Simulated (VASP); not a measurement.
# CuSiO3 with PBEsol: from relaxation to properties, part 6 of 6

What structure and properties does PBEsol give CuSiO3, and how near are they to the measured ones? The start is a computed cell from the Materials Project.

VASP 6.6.1; PBEsol, no spin polarisation; plane waves and PAW (Si, Cu, O).

Still holding for the runs below: This run has no spin polarisation, although Cu can carry a moment. The k-mesh is coarse for a metal. Oxides and halides of Cu are often magnetic insulators, and a metal at this level, without U or exact exchange, may be an artefact.

So far. Step 6 (Density of states (PBEsol)): The finer mesh and the other smearing move the Fermi level by -0.02 eV from the 3×8×5 run, a small shift, which tests the Fermi level alone. Of the states within 0.3 eV of the Fermi level, the largest shares in the PAW spheres are Cu d 63 % and O p 23 %. The rest lies in smaller channels or between the spheres. The relaxed cell has a, b, c = 8.914, 2.869, 4.695 Å (conventional setting).

## Step 8: Electric field gradients (PBEsol)

Field gradients probe how far the charge around each nucleus departs from cubic symmetry; LASPH keeps the non-spherical terms inside the spheres.

INCAR

```
SYSTEM = CuSiO3
PREC = Accurate
ENCUT = 520
EDIFF = 1E-07
NELM = 100
ISMEAR = 0
SIGMA = 0.05
LREAL = .FALSE.
ALGO = Normal
GGA = PS
NBANDS = 43
LASPH = .TRUE.
LORBIT = 11
LWAVE = .FALSE.
LCHARG = .FALSE.
KPAR = 8
LEFG = .TRUE.
```

POSCAR

```
CuSiO3
1.0
    8.9139591707      0.0000000000      0.0000000000
    0.0000000000      2.8688644792      0.0000000000
    0.0000000000      0.0000000000      4.6954731614
Si Cu O
2 2 6
Direct
    0.7500000000      0.5000000000      0.8870391530
    0.2500000000      0.5000000000      0.1129608470
    0.5000000000      0.0000000000      0.5000000000
    0.0000000000      0.0000000000      0.5000000000
    0.5967789842      0.5000000000      0.6936744412
    0.4032210158      0.5000000000      0.3063255588
    0.9032210158      0.5000000000      0.6936744412
    0.0967789842      0.5000000000      0.3063255588
    0.2500000000      0.0000000000      0.9310257324
    0.7500000000      0.0000000000      0.0689742676
```

KPOINTS

```
Automatic mesh
0
Gamma
3 8 5
0 0 0
```

The projector-augmented-wave data sets are Si, Cu and O (PBE family, release 64).

Command:

```sh
$ mpirun -np 8 vasp_std
```

Log:

```text
[... set-up lines as in an earlier step ...]
 entering main loop
       N       E                     dE             d eps       ncg     rms          rms(c)
[... 13 cycles as in an earlier step ...]
DAV:  14    -0.696046827131E+02    0.93961E-05   -0.35369E-05  4192   0.545E-02    0.737E-03
DAV:  15    -0.696046841765E+02   -0.14634E-05   -0.96915E-06  2920   0.176E-02    0.341E-03
DAV:  16    -0.696046846001E+02   -0.42360E-06   -0.19159E-06  3816   0.115E-02    0.195E-03
DAV:  17    -0.696046845441E+02    0.55928E-07   -0.30988E-07  2664   0.384E-03
ion   1
     0.0000000    -0.0000000    -0.0000000    -1.9835306    -0.0000000     0.4798085
     0.0000353    -0.0000000    -0.0000000    -1.9835306    -0.0000000     0.4798085
     0.0000487    -0.0000000    -0.0000000    -1.9835306    -0.0000000     0.4798085
     0.0000670    -0.0000000    -0.0000000    -1.9835306    -0.0000000     0.4798085
     0.0000923    -0.0000000    -0.0000000    -1.9835306    -0.0000000     0.4798085

     0.0000000    -0.0000000    -0.0000000   -17.0841294    -0.0000000     7.8231313
     0.0000353    -0.0000000    -0.0000000   -17.0841016    -0.0000000     7.8231176
     0.0000487    -0.0000000    -0.0000000   -17.0840845    -0.0000000     7.8231092
     0.0000670    -0.0000000    -0.0000000   -17.0840558    -0.0000000     7.8230950
     0.0000923    -0.0000000    -0.0000000   -17.0840084    -0.0000000     7.8230717

ion   2
     0.0000000    -0.0000000    -0.0000000    -1.9835306    -0.0000000     0.4798085
     0.0000353    -0.0000000    -0.0000000    -1.9835306    -0.0000000     0.4798085
     0.0000487    -0.0000000    -0.0000000    -1.9835306    -0.0000000     0.4798085
     0.0000670    -0.0000000    -0.0000000    -1.9835306    -0.0000000     0.4798085
     0.0000923    -0.0000000    -0.0000000    -1.9835306    -0.0000000     0.4798085

     0.0000000    -0.0000000    -0.0000000   -17.0841294    -0.0000000     7.8231313
     0.0000353    -0.0000000    -0.0000000   -17.0841016    -0.0000000     7.8231176
     0.0000487    -0.0000000    -0.0000000   -17.0840845    -0.0000000     7.8231092
     0.0000670    -0.0000000    -0.0000000   -17.0840558    -0.0000000     7.8230950
     0.0000923    -0.0000000    -0.0000000   -17.0840084    -0.0000000     7.8230717

ion   3
     0.0000000     0.0000000     0.0000000     7.6995616   -25.1129169    14.4618511
     0.0000464     0.0000000     0.0000000     7.6995615   -25.1129165    14.4618509
     0.0000639     0.0000000     0.0000000     7.6995614   -25.1129162    14.4618507
     0.0000880     0.0000000     0.0000000     7.6995612   -25.1129157    14.4618504
     0.0001211     0.0000000     0.0000000     7.6995609   -25.1129146    14.4618498

     0.0000000     0.0000000     0.0000000     8.1501994   -41.1689952    16.0433650
     0.0000464     0.0000000     0.0000000     8.1513858   -41.1724042    16.0455491
     0.0000639     0.0000000     0.0000000     8.1520979   -41.1744520    16.0468615
     0.0000880     0.0000000     0.0000000     8.1532802   -41.1778531    16.0490417
     0.0001211     0.0000000     0.0000000     8.1552337   -41.1834742    16.0526453

ion   4
     0.0000000     0.0000000     0.0000000     7.6995616    25.1129169    14.4618511
     0.0000464     0.0000000     0.0000000     7.6995615    25.1129165    14.4618509
     0.0000639     0.0000000     0.0000000     7.6995614    25.1129162    14.4618507
     0.0000880     0.0000000     0.0000000     7.6995612    25.1129157    14.4618504
     0.0001211     0.0000000     0.0000000     7.6995609    25.1129146    14.4618498

     0.0000000     0.0000000     0.0000000     8.1501994    41.1689952    16.0433650
     0.0000464     0.0000000     0.0000000     8.1513858    41.1724042    16.0455491
     0.0000639     0.0000000     0.0000000     8.1520979    41.1744520    16.0468615
     0.0000880     0.0000000     0.0000000     8.1532802    41.1778531    16.0490417
     0.0001211     0.0000000     0.0000000     8.1552337    41.1834742    16.0526453

ion   5
     0.0000000     0.0000000     0.0000000    11.0497367   -14.4029679    11.6613827
     0.0000293     0.0000000     0.0000000    11.0497367   -14.4029677    11.6613826
     0.0000403     0.0000000     0.0000000    11.0497366   -14.4029676    11.6613825
     0.0000555     0.0000000     0.0000000    11.0497364   -14.4029674    11.6613824
     0.0000765     0.0000000     0.0000000    11.0497362   -14.4029670    11.6613821

     0.0000000     0.0000000     0.0000000    33.1519566   -49.6087806    30.7249055
     0.0000293     0.0000000     0.0000000    33.1519482   -49.6087673    30.7248983
     0.0000403     0.0000000     0.0000000    33.1519426   -49.6087583    30.7248934
     0.0000555     0.0000000     0.0000000    33.1519330   -49.6087431    30.7248852
     0.0000765     0.0000000     0.0000000    33.1519169   -49.6087175    30.7248714

ion   6
     0.0000000     0.0000000    -0.0000000    11.0497367   -14.4029679    11.6613827
     0.0000293     0.0000000    -0.0000000    11.0497367   -14.4029677    11.6613826
     0.0000403     0.0000000    -0.0000000    11.0497366   -14.4029676    11.6613825
     0.0000555     0.0000000    -0.0000000    11.0497364   -14.4029674    11.6613824
     0.0000765     0.0000000    -0.0000000    11.0497362   -14.4029670    11.6613821

     0.0000000     0.0000000    -0.0000000    33.1519566   -49.6087806    30.7249055
     0.0000293     0.0000000    -0.0000000    33.1519482   -49.6087673    30.7248983
     0.0000403     0.0000000    -0.0000000    33.1519426   -49.6087583    30.7248934
     0.0000555     0.0000000    -0.0000000    33.1519330   -49.6087431    30.7248852
     0.0000765     0.0000000    -0.0000000    33.1519169   -49.6087175    30.7248714

ion   7
     0.0000000    -0.0000000    -0.0000000    11.0497367    14.4029679    11.6613827
     0.0000293    -0.0000000    -0.0000000    11.0497367    14.4029677    11.6613826
     0.0000403    -0.0000000    -0.0000000    11.0497366    14.4029676    11.6613825
     0.0000555    -0.0000000    -0.0000000    11.0497364    14.4029674    11.6613824
     0.0000765    -0.0000000    -0.0000000    11.0497362    14.4029670    11.6613821

     0.0000000    -0.0000000    -0.0000000    33.1519566    49.6087806    30.7249055
     0.0000293    -0.0000000    -0.0000000    33.1519482    49.6087673    30.7248983
     0.0000403    -0.0000000    -0.0000000    33.1519426    49.6087583    30.7248934
     0.0000555    -0.0000000    -0.0000000    33.1519330    49.6087431    30.7248852
     0.0000765    -0.0000000    -0.0000000    33.1519169    49.6087175    30.7248714

ion   8
     0.0000000    -0.0000000    -0.0000000    11.0497367    14.4029679    11.6613827
     0.0000293    -0.0000000    -0.0000000    11.0497367    14.4029677    11.6613826
     0.0000403    -0.0000000    -0.0000000    11.0497366    14.4029676    11.6613825
     0.0000555    -0.0000000    -0.0000000    11.0497364    14.4029674    11.6613824
     0.0000765    -0.0000000    -0.0000000    11.0497362    14.4029670    11.6613821

     0.0000000    -0.0000000    -0.0000000    33.1519566    49.6087806    30.7249055
     0.0000293    -0.0000000    -0.0000000    33.1519482    49.6087673    30.7248983
     0.0000403    -0.0000000    -0.0000000    33.1519426    49.6087583    30.7248934
     0.0000555    -0.0000000    -0.0000000    33.1519330    49.6087431    30.7248852
     0.0000765    -0.0000000    -0.0000000    33.1519169    49.6087175    30.7248714

ion   9
     0.0000000     0.0000000    -0.0000000     3.5799994     0.0000000    20.0219443
     0.0000293     0.0000000    -0.0000000     3.5799994     0.0000000    20.0219442
     0.0000403     0.0000000    -0.0000000     3.5799993     0.0000000    20.0219440
     0.0000555     0.0000000    -0.0000000     3.5799993     0.0000000    20.0219437
     0.0000765     0.0000000    -0.0000000     3.5799992     0.0000000    20.0219432

     0.0000000     0.0000000    -0.0000000    12.1902279     0.0000000    67.5490074
     0.0000293     0.0000000    -0.0000000    12.1902246     0.0000000    67.5489893
     0.0000403     0.0000000    -0.0000000    12.1902224     0.0000000    67.5489773
     0.0000555     0.0000000    -0.0000000    12.1902187     0.0000000    67.5489567
     0.0000765     0.0000000    -0.0000000    12.1902124     0.0000000    67.5489221

ion  10
     0.0000000     0.0000000    -0.0000000     3.5799994    -0.0000000    20.0219443
     0.0000293     0.0000000    -0.0000000     3.5799994    -0.0000000    20.0219442
     0.0000403     0.0000000    -0.0000000     3.5799993    -0.0000000    20.0219440
     0.0000555     0.0000000    -0.0000000     3.5799993    -0.0000000    20.0219437
     0.0000765     0.0000000    -0.0000000     3.5799992    -0.0000000    20.0219432

     0.0000000     0.0000000    -0.0000000    12.1902279    -0.0000000    67.5490074
     0.0000293     0.0000000    -0.0000000    12.1902246    -0.0000000    67.5489893
     0.0000403     0.0000000    -0.0000000    12.1902224    -0.0000000    67.5489773
     0.0000555     0.0000000    -0.0000000    12.1902187    -0.0000000    67.5489567
     0.0000765     0.0000000    -0.0000000    12.1902124    -0.0000000    67.5489221

   1 F= -.69604685E+02 E0= -.69602171E+02  d E =-.502763E-02
```

Elapsed: 25 s, on 8 MPI ranks of AMD EPYC 9R45, shared host; peak memory 2.5 GiB; 3.2 min of CPU time.

Parts of OUTCAR (step 8):

```text
   NELECT =      66.0000    total number of electrons

 E-fermi :   3.8597

 k-point     1 :       0.0000    0.0000    0.0000
  band No.  band energies     occupation
    ...
     28       1.9300      2.00000
     29       2.1720      2.00000
     30       2.2228      2.00000
     31       2.5365      2.00000
     32       2.9952      2.00000
     33       4.2566      0.00000
     34       4.4764      0.00000
     35       6.2971      0.00000
     36       7.7080      0.00000
     37       9.4411      0.00000
    ...

  Total        0.0399741     -0.0185039      0.0302453      0.0000000      0.0000000      0.0000000
  in kB        0.5333711     -0.2468956      0.4035597      0.0000000      0.0000000      0.0000000
  external PRESSURE =       0.2300117 kB  Pullay stress =       0.0000000 kB

 POSITION                                       TOTAL-FORCE (eV/Angst)
 -----------------------------------------------------------------------------------
      6.68547      1.43443      4.16507         0.000000      0.000000     -0.001335
      2.22849      1.43443      0.53040         0.000000      0.000000      0.001335
      4.45698      0.00000      2.34774         0.000000      0.000000      0.000000
      0.00000      0.00000      2.34774         0.000000      0.000000      0.000000
      5.31966      1.43443      3.25713        -0.002207     -0.000000      0.005772
      3.59430      1.43443      1.43834         0.002207      0.000000     -0.005772
      8.05128      1.43443      3.25713         0.002207      0.000000      0.005772
      0.86268      1.43443      1.43834        -0.002207      0.000000     -0.005772
      2.22849      0.00000      4.37161         0.000000      0.000000     -0.008470
      6.68547      0.00000      0.32387         0.000000      0.000000      0.008470
 -----------------------------------------------------------------------------------
    total drift:                                0.000000      0.000000      0.000000

  FREE ENERGIE OF THE ION-ELECTRON SYSTEM (eV)
  ---------------------------------------------------
  free  energy   TOTEN  =       -69.6046845441 eV

  energy  without entropy=      -69.5996569107  energy(sigma->0) =      -69.60217073

 Electric field gradients after diagonalization (V/A^2)
 (convention: |V_zz| > |V_xx| > |V_yy|)
----------------------------------------------------------------------
 ion       V_xx      V_yy      V_zz     asymmetry (V_yy - V_xx)/ V_zz
----------------------------------------------------------------------
   1     -19.981    -1.863    21.845       0.829
   2     -19.981    -1.863    21.845       0.829
   3      34.222    24.234   -58.457       0.171
   4      34.222    24.234   -58.457       0.171
   5      51.858    36.026   -87.884       0.180
   6      51.858    36.026   -87.884       0.180
   7      51.858    36.026   -87.884       0.180
   8      51.858    36.026   -87.884       0.180
   9     -71.306   -15.422    86.728       0.644
  10     -71.306   -15.422    86.728       0.644
----------------------------------------------------------------------

[... 10 parts as in an earlier step ...]

[... 7 further parts left out ...]
```

Numbers from this step:

```yaml
scf_cycles: 17
irreducible_k_points: 30
free_energy_toten: -69.6047 eV
fermi_energy: 3.860 eV
pressure: 0.02300 GPa
```

Electric field gradients, by row:

```csv
atom,Vxx (V/Å²),Vyy (V/Å²),Vzz (V/Å²),asymmetry
Si1,-19.98,-1.863,21.84,0.829
Si2,-19.98,-1.863,21.84,0.829
Cu3,34.22,24.23,-58.46,0.171
Cu4,34.22,24.23,-58.46,0.171
O5,51.86,36.03,-87.88,0.18
O6,51.86,36.03,-87.88,0.18
O7,51.86,36.03,-87.88,0.18
O8,51.86,36.03,-87.88,0.18
O9,-71.31,-15.42,86.73,0.644
O10,-71.31,-15.42,86.73,0.644
```

The largest gradient, -87.88 V/Å², sits on O5 and like sites; times the quadrupole moment of a nucleus that has one, it gives the coupling that NMR and NQR see.

## Step 9: What came out

```json
{
 "relaxed volume": "12.01 Å³/atom",
 "relaxed conventional cell a, b, c": "8.914, 2.869, 4.695 Å",
 "space group after relaxing, within 0.02 Å": "Pmma (No. 51)",
 "band gap": "none, a metal",
 "DOS at the Fermi level": "5.58 states/eV/cell",
 "highest zone-centre mode": "931 cm⁻¹",
 "largest field gradient Vzz": "-87.88 V/Å² on O5"
}
```

In words: With PBEsol, CuSiO3 relaxes to 12.01 Å³/atom in space group Pmma (held by the symmetry of the run) and comes out as a metal. Bands along the symmetry lines (PBEsol): Of the bands kept, 2 cross the Fermi level on this path. Zone-centre phonons (PBEsol): The highest mode in this list at Γ, 931.2 cm⁻¹, is mostly motion of O (78 % of the kinetic energy). The k-sampling is coarse for a metal, so the Fermi level, pressures and the shape of the cell carry errors. A metal found without U or exact exchange in such a compound may be an artefact of the functional and of the small cell. Magnetism was not tested. Modes at Γ alone can't show that the crystal is stable at other wave vectors. No search among competing phases was made, and a listed structure need not be the one stable at ambient conditions. All values are for a static lattice at zero temperature.

Computed beside measured:

```
              quantity  measured          PBEsol
lattice constant a (Å)    8.7735  8.914 (+1.6 %)
lattice constant b (Å)    2.8334  2.869 (+1.3 %)
lattice constant c (Å)    4.6357  4.695 (+1.3 %)
```

Measured values from arxiv:0903.3901 (2009).

How well it matches: The lattice constant a is off by +1.6 %. The lattice constant b is off by +1.3 %. The lattice constant c is off by +1.3 %. The magnetic state of these runs (no moments) need not be that of the sample, so the match is not graded. For lattice constants the calculation has a static lattice, without zero-point motion or thermal expansion.

[Lines on the potential files, build, host, timing and source positions are cut from VASP's logs without a mark.]

[Logs are printed without paths, hosts, clocks, repeated set-up lines and the standing remarks that a program may print on its own settings, such as how far it seeks lower states.]

[Hosts, paths, dates, database ids (printed as entryN), source tags and the programs' standing remarks are cut or masked in the printed files.]

[A measured line is paired with the nearest computed mode of its activity, which favours agreement.]

[In band tables of VASP the shares of atoms and orbitals are scaled to a sum of 1 inside the atoms' spheres.]
